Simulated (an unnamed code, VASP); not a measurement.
**Cross-check of B6As between VASP and the unnamed code**

One calculation is typed for both programs; each brings its own data sets. How far apart do they land? The cell is taken from a series of runs on this material, whose earlier steps may have relaxed, scaled, displaced or heated it; both programs get it as it stands.

Main program and level: unnamed code; plane waves, with VASP 6.6.1 beside it; PBEsol.

## Step 1: Starting point

Symmetry: R-3m, No. 166, trigonal system. The conventional cell has a = 6.137 Å, b = 6.137 Å, c = 11.895 Å, α = 90.00°, β = 90.00°, γ = 120.00°. B has 6 B at 1.77 to 1.90 Å nearest. B has 5 B at 1.73 to 1.81 Å and 1 As at 2.00 Å nearest. Nearest to As lie 3 B at 2.00 Å and 1 As at 2.39 Å. Farther neighbours are not listed.

## Step 2: VASP: relaxation of cell and atoms, PBEsol

The relaxed volume is the usual yardstick between codes: in a stiff, nearly cubic crystal its relative difference is about their pressure difference at one cell divided by the bulk modulus.

Lines of VASP's logs that name or quote its potential files are left out.

INCAR reads:

```
SYSTEM = B6As
PREC = Accurate
ENCUT = 500
EDIFF = 1E-07
NELM = 120
ISMEAR = 0
SIGMA = 0.02
LREAL = .FALSE.
ALGO = Normal
GGA = PS
NBANDS = 37
LORBIT = 11
LWAVE = .FALSE.
LCHARG = .FALSE.
ISIF = 3
IBRION = 2
NSW = 80
EDIFFG = -0.005
LASPH = .TRUE.
GGA_COMPAT = .FALSE.
NELMIN = 4
EFERMI = MIDGAP
KPAR = 4
```

POSCAR reads:

```
B6As
1.0
    3.0684220000      1.7715540000      3.9649350000
   -3.0684220000      1.7715540000      3.9649350000
    0.0000000000     -3.5431090000      3.9649350000
B As
12 2
Direct
    0.0152897333      0.0152897333      0.3248785675
    0.0152897339      0.3248785062      0.0152897939
    0.8218559455      0.2724865954      0.8218555810
    0.8218558553      0.8218558553      0.2724864112
    0.2724865954      0.8218559455      0.8218555810
    0.7275135828      0.1781442327      0.1781443150
    0.1781442327      0.7275135828      0.1781443150
    0.1781443228      0.1781443228      0.7275134847
    0.9847105283      0.6751217560      0.9847101861
    0.9847105290      0.9847105290      0.6751214125
    0.6751217560      0.9847105283      0.9847101861
    0.3248785062      0.0152897339      0.0152897939
    0.6005524825      0.6005524825      0.6005523130
    0.3994476956      0.3994476956      0.3994475829
```

KPOINTS reads:

```
Automatic mesh
0
Gamma
6 6 6
0 0 0
```

The projector-augmented-wave data sets are B and As (PBE family, release 64).

Launch:

```sh
> mpirun -np 4 vasp_std
```

Numbers of over 12 decimals in the logs are rounded to 6 here.

The log of the run:

```text
[banner, memory and clock lines left out]
running    4 mpi-ranks, on    1 nodes
 distrk:  each k-point on    1 cores,    4 groups
 distr:  one band on    1 cores,    1 groups

 POSCAR found type information on POSCAR B As
 POSCAR found :  2 types and      14 ions
|                                                                             |
|               ----> ADVICE to this user running VASP <----                  |
|                                                                             |
|     You enforced a specific xc type in the INCAR file but a different       |
|     [... a line on the potential file left out ...]
|     I HOPE YOU KNOW WHAT YOU ARE DOING!                                     |
|                                                                             |

 LDA part: xc-table for (Slater+PW92), standard interpolation
 POSCAR, INCAR and KPOINTS ok, starting setup
 FFT: planning ... GRIDC
 FFT: planning ... GRID_SOFT
 FFT: planning ... GRID
 WAVECAR not read
 entering main loop
       N       E                     dE             d eps       ncg     rms          rms(c)
DAV:   1     0.110126280212E+03    0.11013E+03   -0.20150E+04  2368   0.108E+03
DAV:   2    -0.951615741581E+02   -0.20529E+03   -0.19296E+03  3037   0.211E+02
DAV:   3    -0.104290394019E+03   -0.91288E+01   -0.90445E+01  3112   0.408E+01
DAV:   4    -0.104381465204E+03   -0.91071E-01   -0.90904E-01  3152   0.422E+00
DAV:   5    -0.104382476833E+03   -0.10116E-02   -0.10112E-02  3041   0.421E-01    0.127E+01
DAV:   6    -0.980134230931E+02    0.63691E+01   -0.84717E+00  2757   0.139E+01    0.685E+00
DAV:   7    -0.970622868539E+02    0.95114E+00   -0.39039E+00  3022   0.883E+00    0.262E+00
DAV:   8    -0.970365842678E+02    0.25703E-01   -0.74772E-01  2676   0.389E+00    0.107E+00
DAV:   9    -0.970278332044E+02    0.87511E-02   -0.42042E-02  2883   0.101E+00    0.573E-01
DAV:  10    -0.970276595854E+02    0.17362E-03   -0.13092E-02  2906   0.514E-01    0.163E-01
DAV:  11    -0.970274599100E+02    0.19968E-03   -0.27782E-03  2713   0.256E-01    0.934E-02
DAV:  12    -0.970274698432E+02   -0.99332E-05   -0.29183E-04  2878   0.882E-02    0.135E-02
DAV:  13    -0.970274678465E+02    0.19967E-05   -0.40921E-05  2923   0.314E-02    0.772E-03
DAV:  14    -0.970274683989E+02   -0.55240E-06   -0.88741E-06  3251   0.151E-02    0.565E-03
DAV:  15    -0.970274688025E+02   -0.40361E-06   -0.20580E-06  2926   0.662E-03    0.261E-03
DAV:  16    -0.970274688511E+02   -0.48603E-07   -0.22156E-07  2380   0.215E-03
   1 F= -.97027469E+02 E0= -.97027469E+02  d E =-.970275E+02
[...]
2 F= -.97029066E+02 E0= -.97029066E+02  d E =-.159726E-02
[...]
3 F= -.97029931E+02 E0= -.97029931E+02  d E =-.246179E-02
[...]
4 F= -.97030442E+02 E0= -.97030442E+02  d E =-.511699E-03
[...]
5 F= -.97030447E+02 E0= -.97030447E+02  d E =-.516069E-03
[...]
6 F= -.97030616E+02 E0= -.97030616E+02  d E =-.169479E-03
[...]
7 F= -.97030617E+02 E0= -.97030617E+02  d E =-.170100E-03
 curvature:  -0.69 expect dE=-0.145E-04 dE for cont linesearch -0.172E-08
 trial: gam= 0.06700 g(F)=  0.167E-04 g(S)=  0.429E-05 ort =-0.108E-05 (trialstep = 0.959E+00)
 search vector abs. value=  0.229E-04
 bond charge predicted
       N       E                     dE             d eps       ncg     rms          rms(c)
DAV:   1    -0.970306246983E+02   -0.78747E-05   -0.85328E-04  2544   0.138E-01    0.837E-03
DAV:   2    -0.970306244571E+02    0.24121E-06   -0.19876E-05  3022   0.204E-02    0.480E-03
DAV:   3    -0.970306236229E+02    0.83419E-06   -0.21188E-06  2885   0.689E-03    0.763E-04
DAV:   4    -0.970306236301E+02   -0.72414E-08   -0.30014E-07  2245   0.242E-03
   8 F= -.97030624E+02 E0= -.97030624E+02  d E =-.681834E-05
 trial-energy change:   -0.000007  1 .order   -0.000007   -0.000020    0.000007
 step:   0.7235(harm=  0.7235)  dis= 0.00023  next Energy=   -97.030624 (dE=-0.756E-05)
 reached required accuracy - stopping structural energy minimisation
```

OUTCAR, selected parts (step 2):

```text
ion  position               nearest neighbor table
   1  0.015  0.015  0.325-  10 1.77   7 1.78   6 1.78   4 1.81   2 1.90  12 1.90
   2  0.015  0.325  0.015-   9 1.77   6 1.78   8 1.78   3 1.81  12 1.90   1 1.90
   3  0.822  0.272  0.822-   8 1.73   6 1.73  10 1.78  11 1.78   2 1.81  13 2.00
   4  0.822  0.822  0.272-   6 1.73   7 1.73   9 1.78  11 1.78   1 1.81  13 2.00
   5  0.272  0.822  0.822-   8 1.73   7 1.73  10 1.78   9 1.78  12 1.81  13 2.00
   6  0.728  0.178  0.178-   4 1.73   3 1.73   1 1.78   2 1.78  11 1.81  14 2.00
   7  0.178  0.728  0.178-   4 1.73   5 1.73   1 1.78  12 1.78   9 1.81  14 2.00
   8  0.178  0.178  0.728-   3 1.73   5 1.73   2 1.78  12 1.78  10 1.81  14 2.00
   9  0.985  0.675  0.985-   2 1.77   5 1.78   4 1.78   7 1.81  11 1.90  10 1.90
  10  0.985  0.985  0.675-   1 1.77   3 1.78   5 1.78   8 1.81   9 1.90  11 1.90
  11  0.675  0.985  0.985-  12 1.77   3 1.78   4 1.78   6 1.81   9 1.90  10 1.90
  12  0.325  0.015  0.015-  11 1.77   7 1.78   8 1.78   5 1.81   2 1.90   1 1.90
  13  0.601  0.601  0.601-   3 2.00   5 2.00   4 2.00  14 2.39
  14  0.399  0.399  0.399-   6 2.00   7 2.00   8 2.00  13 2.39

  LATTYP: Found a trigonal (rhomboedric) cell.
 ALAT       =     5.3173608773
 COS(alpha) =     0.3340097064

 Subroutine GETGRP returns: Found 12 space group operations
 (whereof 12 operations were pure point group operations)

The static configuration has the point symmetry D_3d.

 Found     32 irreducible k-points:

   k-points           NKPTS =     32   k-points in BZ     NKDIM =     32   number of bands    NBANDS=     37

   dimension x,y,z NGX =    40 NGY =   40 NGZ =   40
   dimension x,y,z NGXF=    80 NGYF=   80 NGZF=   80

   ENCUT  =  500.0 eV  36.75 Ry    6.06 a.u.   9.69  9.69  9.69*2*pi/ulx,y,z

   NELECT =      46.0000    total number of electrons

 k-points in reciprocal lattice and weights: Automatic mesh
   0.00000000  0.00000000  0.00000000       0.005
   0.16666667  0.00000000  0.00000000       0.028
   0.33333333  0.00000000  0.00000000       0.028
   0.50000000  0.00000000 -0.00000000       0.014
   0.16666667  0.16666667  0.00000000       0.028
   0.33333333  0.16666667  0.00000000       0.056
   0.50000000  0.16666667  0.00000000       0.056
  -0.33333333  0.16666667  0.00000000       0.056
  -0.16666667  0.16666667  0.00000000       0.028
[...]
-0.33333333  0.50000000  0.33333333       0.028
   0.50000000  0.50000000  0.50000000       0.005

 average (electrostatic) potential at core
       1 -26.3376       2 -26.3376       3 -26.6688       4 -26.6688       5 -26.6688
       6 -26.6688       7 -26.6688       8 -26.6688       9 -26.3376      10 -26.3376
      11 -26.3376      12 -26.3376      13 -48.8946      14 -48.8946

 E-fermi :   5.7765

 k-point     1 :       0.0000    0.0000    0.0000
  band No.  band energies     occupation
    ...
     19       3.1352      2.00000
     20       4.2587      2.00000
     21       4.2587      2.00000
     22       4.4617      2.00000
     23       4.4617      2.00000
     24       8.8985      0.00000
     25       9.1745      0.00000
     26       9.1745      0.00000
     27       9.4799      0.00000
     28      10.3879      0.00000
    ...

 k-point     2 :       0.1667    0.0000    0.0000
  band No.  band energies     occupation
    ...
     19       3.5246      2.00000
     20       3.8810      2.00000
     21       4.0887      2.00000
     22       4.1134      2.00000
     23       4.4659      2.00000
     24       8.6358      0.00000
     25       9.0320      0.00000
     26       9.4591      0.00000
     27       9.6053      0.00000
     28      10.3691      0.00000
    ...

 k-point     3 :       0.3333    0.0000    0.0000
  band No.  band energies     occupation
    ...
     19       2.7644      2.00000
     20       2.9148      2.00000
     21       3.5688      2.00000
     22       3.8628      2.00000
     23       4.4516      2.00000
     24       7.7360      0.00000
     25       8.9566      0.00000
     26       9.1920      0.00000
     27       9.6466      0.00000
     28      10.3077      0.00000
    ...

  Total        0.0052407      0.0052407     -0.0137682      0.0000000      0.0000000      0.0000000
  in kB        0.0652955      0.0652955     -0.1715438      0.0000000      0.0000000      0.0000000
  external PRESSURE =      -0.0136509 kB  Pullay stress =       0.0000000 kB

  energy-cutoff  :      500.00
  volume of cell :      128.59
      direct lattice vectors                 reciprocal lattice vectors
     3.065444044  1.769834678  3.950360780     0.163108507  0.094170737  0.084380487
    -3.065444044  1.769834678  3.950360780    -0.163108507  0.094170737  0.084380487
    -0.000000000 -3.539670351  3.950360778     0.000000000 -0.188341473  0.084380463

 POSITION                                       TOTAL-FORCE (eV/Angst)
 -----------------------------------------------------------------------------------
     -0.00000     -1.09343      1.40723        -0.000000     -0.002090      0.000492
     -0.94694      0.54671      1.40723        -0.001810      0.001045      0.000492
      1.68493     -0.97280      7.56961        -0.000196      0.000113      0.001099
     -0.00000      1.94559      7.56961        -0.000000     -0.000227      0.001099
     -1.68493     -0.97280      7.56961         0.000196      0.000113      0.001099
      1.68493      0.97280      4.28148        -0.000196     -0.000113     -0.001099
     -1.68493      0.97280      4.28148         0.000196     -0.000113     -0.001099
     -0.00000     -1.94559      4.28148         0.000000      0.000227     -0.001099
      0.94694     -0.54671     10.44385         0.001810     -0.001045     -0.000492
     -0.00000      1.09343     10.44385         0.000000      0.002090     -0.000492
     -0.94694     -0.54671     10.44385        -0.001810     -0.001045     -0.000492
      0.94694      0.54671      1.40723         0.001810      0.001045      0.000492
     -0.00000      0.00000      7.12192         0.000000      0.000000     -0.003474
     -0.00000      0.00000      4.72916        -0.000000     -0.000000      0.003474
 -----------------------------------------------------------------------------------
    total drift:                               -0.000000     -0.000660     -0.000887

  FREE ENERGIE OF THE ION-ELECTRON SYSTEM (eV)
  ---------------------------------------------------
  free  energy   TOTEN  =       -97.0306236301 eV

  energy  without entropy=      -97.0306236301  energy(sigma->0) =      -97.03062363

 reached required accuracy - stopping structural energy minimisation

 total charge
# of ion       s       p       d       tot
------------------------------------------
    1        0.670   1.278   0.000   1.948
    2        0.670   1.278   0.000   1.948
    3        0.683   1.392   0.000   2.075
    4        0.683   1.392   0.000   2.075
    5        0.683   1.392   0.000   2.075
    6        0.683   1.392   0.000   2.075
    7        0.683   1.392   0.000   2.075
    8        0.683   1.392   0.000   2.075
    9        0.670   1.278   0.000   1.948
   10        0.670   1.278   0.000   1.948
   11        0.670   1.278   0.000   1.948
   12        0.670   1.278   0.000   1.948
   13        1.183   1.704   0.083   2.969
   14        1.183   1.704   0.083   2.969
--------------------------------------------------
tot         10.485  19.427   0.166  30.078

[... 3 further parts left out ...]
```

CONTCAR:

```
B6As
   1.00000000000000
     3.0654440441739395    1.7698346777602942    3.9503607796472311
    -3.0654440441739395    1.7698346777602942    3.9503607796472311
    -0.0000000000000000   -3.5396703508714293    3.9503607780052437
  B               As
    12     2
Direct
     0.0157740209303738    0.0157740209303738    0.3246807439480252
     0.0157740215303694    0.3246806826480090    0.0157740815303597
     0.8219449810094919    0.2722911853633429    0.8219446165094820
     0.8219448908095018    0.8219448908095018    0.2722910011633606
     0.2722911853633429    0.8219449810094919    0.8219446165094820
     0.7277089928366540    0.1780551971905052    0.1780552794905166
     0.1780551971905052    0.7277089928366540    0.1780552794905166
     0.1780552872905004    0.1780552872905004    0.7277088947366359
     0.9842262406696275    0.6753195795519946    0.9842258984696458
     0.9842262413696248    0.9842262413696248    0.6753192360519731
     0.6753195795519946    0.9842262406696275    0.9842258984696458
     0.3246806826480090    0.0157740215303694    0.0157740815303597
     0.6009511234491467    0.6009511234491467    0.6009509539491029
     0.3990490546508556    0.3990490546508556    0.3990489419509008
```

The run keeps the 12 symmetry operations of its start, so it cannot find a distortion of lower symmetry.

(Part 1 of 2 ends here.)

[Lines on the potential files, build, host, timing and source positions are cut from VASP's logs without a mark.]

[Logs are printed without paths, hosts, clocks, repeated set-up lines and the standing remarks that a program may print on its own settings, such as how far it seeks lower states.]

[Hosts, paths, dates, database ids (printed as entryN), source tags and the programs' standing remarks are cut or masked in the printed files.]

[VASP runs that did not converge can be left out without a line of their own.]
